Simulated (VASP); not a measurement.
# LiCa3 (I4/mmm) in VASP: further runs

LiCa3 is run at these levels: r2SCAN; tasks: single point.

Program: VASP 6.6.1. These are calculated values, not measurements. Logs are shortened: lines on timing, memory, paths and dates and some standing lists are left out, and cuts for length are marked.

**1. The cell of the first run**

The structure is tetragonal, space group I4/mmm (No. 139). The conventional cell has a = 5.199 Å, b = 5.199 Å, c = 11.120 Å, α = 90.00°, β = 90.00°, γ = 90.00°. Li (site symmetry 4/mmm) has 12 Ca at 3.68 to 3.81 Å within 4.8 Å. Ca (site symmetry -4m2) has 8 Ca at 3.68 to 3.81 Å and 4 Li at 3.81 Å within 4.8 Å. Ca (site symmetry 4/mmm) has 4 Li at 3.68 Å and 8 Ca at 3.81 Å within 4.8 Å.

**2. Single point, r2SCAN**

The input, POSCAR:

```
LiCa3
1.0
   -2.5993260000      2.5993260000      5.5599290000
    2.5993260000     -2.5993260000      5.5599290000
    2.5993260000      2.5993260000     -5.5599290000
Li Ca
1 3
Direct
    0.0000000000      0.0000000000      0.0000000000
    0.7500000000      0.2500000000      0.5000000000
    0.2500000000      0.7500000000      0.5000000000
    0.5000000000      0.5000000000      0.0000000000
```

The input, INCAR.step1:

```
SYSTEM = LiCa3
PREC = Accurate ; ENCUT = 830
ISMEAR = -1 ; SIGMA = 0.1
LREAL = .FALSE. ; LASPH = .TRUE.
NELM = 120 ; NBANDS = 24
GGA = PE ; ALGO = Normal
EDIFF = 1E-5 ; LWAVE = .TRUE.
LCHARG = .FALSE. ; GGA_COMPAT = .FALSE.
```

The input, INCAR.step2:

```
SYSTEM = LiCa3
PREC = Accurate ; ENCUT = 830
EDIFF = 1E-6 ; ISMEAR = -1
SIGMA = 0.1 ; LREAL = .FALSE.
LASPH = .TRUE. ; NELM = 120
ALGO = Normal ; ISIF = 2
LWAVE = .FALSE. ; LCHARG = .TRUE.
METAGGA = R2SCAN ; LMIXTAU = .TRUE.
LELF = .TRUE. ; LVHAR = .TRUE.
NBANDS = 24 ; ISTART = 1
GGA_COMPAT = .FALSE.
```

The input, KPOINTS:

```
Automatic mesh
0
G
  2 2 2
  0 0 0
```

Potentials or basis: VASP PAW PBE potentials, release 64 (Li_sv, Ca_sv).

On the command line:

```bash
$ cat potpaw_PBE.64/Li_sv/POTCAR potpaw_PBE.64/Ca_sv/POTCAR > POTCAR
$ cp INCAR.step1 INCAR
$ mpirun -np 1 vasp_std > vasp.out
$ cp INCAR.step2 INCAR
$ mpirun -np 1 vasp_std > vasp.out
```

OUTCAR:

```text
SYSTEM = LiCa3
   PREC = Accurate
   ENCUT = 830
   EDIFF = 1E-6
   ISMEAR = -1
   LREAL = .FALSE.
   LASPH = .TRUE.
   NELM = 120
   ISIF = 2
   METAGGA = R2SCAN
   ISTART = 1

 ion  position               nearest neighbor table
   1  0.000  0.000  0.000-
   2  0.750  0.250  0.500-
   3  0.250  0.750  0.500-
   4  0.500  0.500  0.000-

  LATTYP: Found a body centered tetragonal cell.
 ALAT       =     5.1986520000
 C/A-ratio  =     2.1389887225

  Lattice vectors:

 A1 = (  -2.5993260000,   2.5993260000,   5.5599290000)
 A2 = (   2.5993260000,  -2.5993260000,   5.5599290000)
 A3 = (   2.5993260000,   2.5993260000,  -5.5599290000)

Analysis of symmetry for initial positions (statically):
=====================================================================
 Subroutine PRICEL returns:
 Original cell was already a primitive cell.

 Routine SETGRP: Setting up the symmetry group for a
 body centered tetragonal supercell.

 Subroutine GETGRP returns: Found 16 space group operations
 (whereof 16 operations were pure point group operations)
 out of a pool of 16 trial point group operations.

The static configuration has the point symmetry D_4h.

Analysis of symmetry for dynamics (positions and initial velocities):
=====================================================================
 Subroutine PRICEL returns:
 Original cell was already a primitive cell.

 Routine SETGRP: Setting up the symmetry group for a
 body centered tetragonal supercell.

 Subroutine GETGRP returns: Found 16 space group operations
 (whereof 16 operations were pure point group operations)
 out of a pool of 16 trial point group operations.

The dynamic configuration has the point symmetry D_4h.

 Subroutine INISYM returns: Found 16 space group operations
 (whereof 16 operations are pure point group operations),
 and found     1 'primitive' translations

----------------------------------------------------------------------------------------

                                     Primitive cell

  volume of cell :     150.2625

  direct lattice vectors                    reciprocal lattice vectors
    -2.599326000  2.599326000  5.559929000     0.000000000  0.192357557  0.089929206
     2.599326000 -2.599326000  5.559929000     0.192357557  0.000000000  0.089929206
     2.599326000  2.599326000 -5.559929000     0.192357557  0.192357557  0.000000000

  length of vectors
     6.665268321  6.665268321  6.665268321     0.212340980  0.212340980  0.272034666

  position of ions in fractional coordinates (direct lattice)
     0.000000000  0.000000000  0.000000000
     0.750000000  0.250000000  0.500000000
     0.250000000  0.750000000  0.500000000
     0.500000000  0.500000000  0.000000000

  ion indices of the primitive-cell ions
   primitive index   ion index
                 1           1
                 2           2
                 3           3
                 4           4

----------------------------------------------------------------------------------------

 KPOINTS: Automatic mesh

Automatic generation of k-mesh.
 Grid dimensions read from file:
 generate k-points for:    2    2    2

 Generating k-lattice:

  Cartesian coordinates                     Fractional coordinates (reciprocal lattice)
     0.000000000  0.096178779  0.044964603     0.500000000  0.000000000  0.000000000
     0.096178779  0.000000000  0.044964603     0.000000000  0.500000000  0.000000000
     0.096178779  0.096178779  0.000000000     0.000000000  0.000000000  0.500000000

  Length of vectors
     0.106170490  0.106170490  0.136017333

  Shift w.r.t. Gamma in fractional coordinates (k-lattice)
     0.000000000  0.000000000  0.000000000

 Subroutine IBZKPT returns following result:
 ===========================================

 Found      4 irreducible k-points:

 Following reciprocal coordinates:
            Coordinates               Weight
  0.000000  0.000000  0.000000      1.000000
  0.500000  0.000000  0.000000      4.000000
  0.500000  0.500000  0.000000      2.000000
  0.500000  0.500000  0.500000      1.000000
   k-points           NKPTS =      4   k-points in BZ     NKDIM =      4   number of bands    NBANDS=     24
   number of dos      NEDOS =    301   number of ions     NIONS =      4
   total plane-waves  NPLWV = 262144
   dimension x,y,z NGX =    64 NGY =   64 NGZ =   64
   dimension x,y,z NGXF=   128 NGYF=  128 NGZF=  128
   ions per type =               1   3
   NGX,Y,Z   is equivalent  to a cutoff of  15.96, 15.96, 15.96 a.u.
   NGXF,Y,Z  is equivalent  to a cutoff of  31.93, 31.93, 31.93 a.u.
 SYSTEM =  LiCa3
   PREC   = accura    normal or accurate (medium, high low for compatibility)
   ISTART =      1    job   : 0-new  1-cont  2-samecut
   ICHARG =      0    charge: 1-file 2-atom 10-const
   ISPIN  =      1    spin polarized calculation?
   LNONCOLLINEAR =      F non collinear calculations
   LSORBIT =      F    spin-orbit coupling
   LASPH  =      T    aspherical Exc in radial PAW
   ENCUT  =  830.0 eV  61.00 Ry    7.81 a.u.  15.66 15.66 15.66*2*pi/ulx,y,z
   NELM   =    120;   NELMIN=  2; NELMDL=  0     # of ELM steps
   EDIFF  = 0.1E-05   stopping-criterion for ELM
   LREAL  =      F    real-space projection
   EDIFFG = 0.1E-04   stopping-criterion for IOM
   NSW    =      0    number of steps for IOM
   IBRION =     -1    ionic relax: 0-MD 1-quasi-New 2-CG
   NFREE  =      0    steps in history (QN), initial steepest desc. (CG)
   ISIF   =      2    stress and relaxation
   ISYM   =      2    0-nonsym 1-usesym 2-fastsym
   POTIM  = 0.5000    time-step for ionic-motion
   TEBEG  =    0.0;   TEEND  =   0.0 temperature during run
   PSTRESS=    0.0 pullay stress
   NELECT =      33.0000    total number of electrons
   NUPDOWN=      -1.0000    fix difference up-down
   EMIN   =  10.00;   EMAX   =-10.00  energy-range for DOS
   EFERMI =   0.00;   METHOD = LEGACY
   ISMEAR =    -1;   SIGMA  =   0.10  broadening in eV -4-tet -1-fermi 0-gaus
   EFERMI_NEDOS =   21; number of points for ismear=-14 and -15
   IALGO  =     38    algorithm
   IMIX   =      4    mixing-type and parameters
     AMIX     =   0.40;   BMIX     =  1.00
     AMIX_MAG =   1.60;   BMIX_MAG =  1.00
  volume/ion in A,a.u.               =      37.57       253.51
  Fermi-wavevector in a.u.,A,eV,Ry     =   0.987710  1.866500 13.273436  0.975570
  Thomas-Fermi vector in A             =   2.119183
   LORBIT       =      0    0 simple, 1 ext, 2 COOP (PROOUT), +10 PAW based schemes
   METAGGA = R2SCAN    functional components
   LHFCALC =     F    Hartree Fock is set to
   AEXX    =    0.0000 exact exchange contribution
   IVDW    =     0    specifies the selected vdW correction
   LEPSILON=     F    determine dielectric tensor
   LRPA    =     F    only Hartree local field effects (RPA)
 non-spin polarized calculation
  energy-cutoff  :      830.00
  volume of cell :      150.26
 maximum number of plane-waves:      8186
 NGX is ok and might be reduce to    64
   NGX = 31   NGY = 31   NGZ = 31

 number of electron      33.0000002 magnetization

 Free energy of the ion-electron system (eV)
  ---------------------------------------------------
  ext. energy  EPLUGINS =         0.00000000
  ---------------------------------------------------
  free energy    TOTEN  =       -23.27830489 eV

  energy without entropy =      -23.08272971  energy(sigma->0) =      -23.18051730

 E-fermi :   1.5677     XC(G=0):  -8.0325

 val. band max:        1.5637365322   @ k =   0.5000   0.5000   0.0000
 cond. band min:       1.6115489912   @ k =   0.5000   0.0000   0.0000
 fundamental gap:      0.0478124590
 Fermi energy:         1.5676608730

 k-point     1 :       0.0000    0.0000    0.0000
  band No.  band energies     occupation
      1     -46.5402      2.00000
      2     -42.0731      2.00000
      3     -42.0215      2.00000
      4     -42.0021      2.00000
      5     -22.2247      2.00000
      6     -22.1913      2.00000
      7     -22.1913      2.00000
      8     -22.1863      2.00000
      9     -22.1863      2.00000
     10     -22.1121      2.00000
     11     -22.0836      2.00000
     12     -22.0578      2.00000
     13     -22.0578      2.00000
     14      -2.4712      2.00000
     15       1.5331      1.17129
     16       1.7994      0.17940
     17       2.3860      0.00056
     18       2.5866      0.00008
     19       2.5866      0.00008
     20       2.9795      0.00000
     21       2.9822      0.00000
     22       3.2830      0.00000
     23       3.2830      0.00000
     24       4.9637      0.00000

 k-point     2 :       0.5000    0.0000    0.0000
  band No.  band energies     occupation
      1     -46.5402      2.00000
      2     -42.0716      2.00000
      3     -42.0127      2.00000
      4     -42.0123      2.00000
      5     -22.2159      2.00000
      6     -22.1988      2.00000
      7     -22.1957      2.00000
      8     -22.1277      2.00000
      9     -22.1267      2.00000
     10     -22.1242      2.00000
     11     -22.1134      2.00000
     12     -22.1126      2.00000
     13     -22.0867      2.00000
     14      -0.7878      2.00000
     15      -0.4546      2.00000
     16       1.2195      1.94033
     17       1.6115      0.78402
     18       2.5832      0.00008
     19       2.7017      0.00002
     20       3.1594      0.00000
     21       3.4726      0.00000
     22       3.7722      0.00000
     23       4.1799      0.00000
     24       4.2835      0.00000

 k-point     3 :       0.5000    0.5000    0.0000
  band No.  band energies     occupation
      1     -46.5402      2.00000
      2     -42.0711      2.00000
      3     -42.0126      2.00000
      4     -42.0126      2.00000
      5     -22.2448      2.00000
      6     -22.2219      2.00000
      7     -22.2045      2.00000
      8     -22.1906      2.00000
      9     -22.1262      2.00000
     10     -22.1258      2.00000
     11     -22.0952      2.00000
     12     -22.0493      2.00000
     13     -22.0492      2.00000
     14       0.2731      2.00000
     15       0.5257      1.99994
     16       1.0853      1.98405
     17       1.2465      1.92254
     18       1.5480      1.09821
     19       1.5637      1.01962
     20       2.5998      0.00007
     21       3.3729      0.00000
     22       3.4204      0.00000
     23       4.2637      0.00000
     24       4.5123      0.00000

 k-point     4 :       0.5000    0.5000    0.5000
  band No.  band energies     occupation
      1     -46.5402      2.00000
      2     -42.0712      2.00000
      3     -42.0233      2.00000
      4     -42.0021      2.00000
      5     -22.2236      2.00000
      6     -22.2236      2.00000
      7     -22.1677      2.00000
      8     -22.1501      2.00000
      9     -22.1501      2.00000
     10     -22.1431      2.00000
     11     -22.1109      2.00000
     12     -22.0616      2.00000
     13     -22.0616      2.00000
     14      -1.2892      2.00000
     15      -0.9308      2.00000
     16       1.3948      1.69842
     17       2.2018      0.00352
     18       2.8844      0.00000
     19       2.8844      0.00000
     20       3.0920      0.00000
     21       3.0920      0.00000
     22       3.2407      0.00000
     23       4.0874      0.00000
     24       4.6449      0.00000

------------------------ aborting loop because EDIFF is reached ----------------------------------------

  FORCE on cell =-STRESS in cart. coord.  units (eV):
  Direction    XX          YY          ZZ          XY          YZ          ZX
  --------------------------------------------------------------------------------------
  -------------------------------------------------------------------------------------
  Total        0.2176567      0.2176567      0.9430347      0.0000000     -0.0000000     -0.0000000
  in kB        2.3207685      2.3207685     10.0551258      0.0000000     -0.0000000     -0.0000000
  external PRESSURE =       4.8988876 kB  Pullay stress =       0.0000000 kB

 VOLUME and BASIS-vectors are now :
 -----------------------------------------------------------------------------
  energy-cutoff  :      830.00
  volume of cell :      150.26
      direct lattice vectors                 reciprocal lattice vectors
    -2.599326000  2.599326000  5.559929000     0.000000000  0.192357557  0.089929206
     2.599326000 -2.599326000  5.559929000     0.192357557  0.000000000  0.089929206
     2.599326000  2.599326000 -5.559929000     0.192357557  0.192357557  0.000000000

 POSITION                                       TOTAL-FORCE (eV/Angst)
 -----------------------------------------------------------------------------------
      0.00000      0.00000      0.00000         0.000000      0.000000      0.000000
     -0.00000      2.59933      2.77996         0.000000     -0.000000      0.000000
      2.59933     -0.00000      2.77996        -0.000000     -0.000000     -0.000000
      0.00000      0.00000      5.55993         0.000000      0.000000      0.000000
 -----------------------------------------------------------------------------------
    total drift:                               -0.000000     -0.000000     -0.000000

  FREE ENERGIE OF THE ION-ELECTRON SYSTEM (eV)
  ---------------------------------------------------
  free  energy   TOTEN  =       -23.2783048946 eV

  energy  without entropy=      -23.0827297107  energy(sigma->0) =      -23.18051730
```

Wall time 2.4 min (1 thread of Intel Xeon 6975P-C (Granite Rapids), shared host); peak memory 0.61 GiB.

Results:

- Free energy: -23.2783 eV
- Pressure: 0.5 GPa
- Band gap on the k mesh: zero (an odd number of electrons rules out a gap without spin polarisation)

Stress tensor (GPa, compression positive):
```
0.23 0.00 0.00
0.00 0.23 0.00
0.00 0.00 1.01
```

Caveat: the k points lie up to 0.67 Å⁻¹ apart, too coarse for converged energies and pressures of a metal; the PAW data sets were made with another functional, which shifts forces and pressure a little.

(Part 1 of 2 ends here.)

The gap in the log of VASP goes by the Fermi energy; the results here count the filled bands.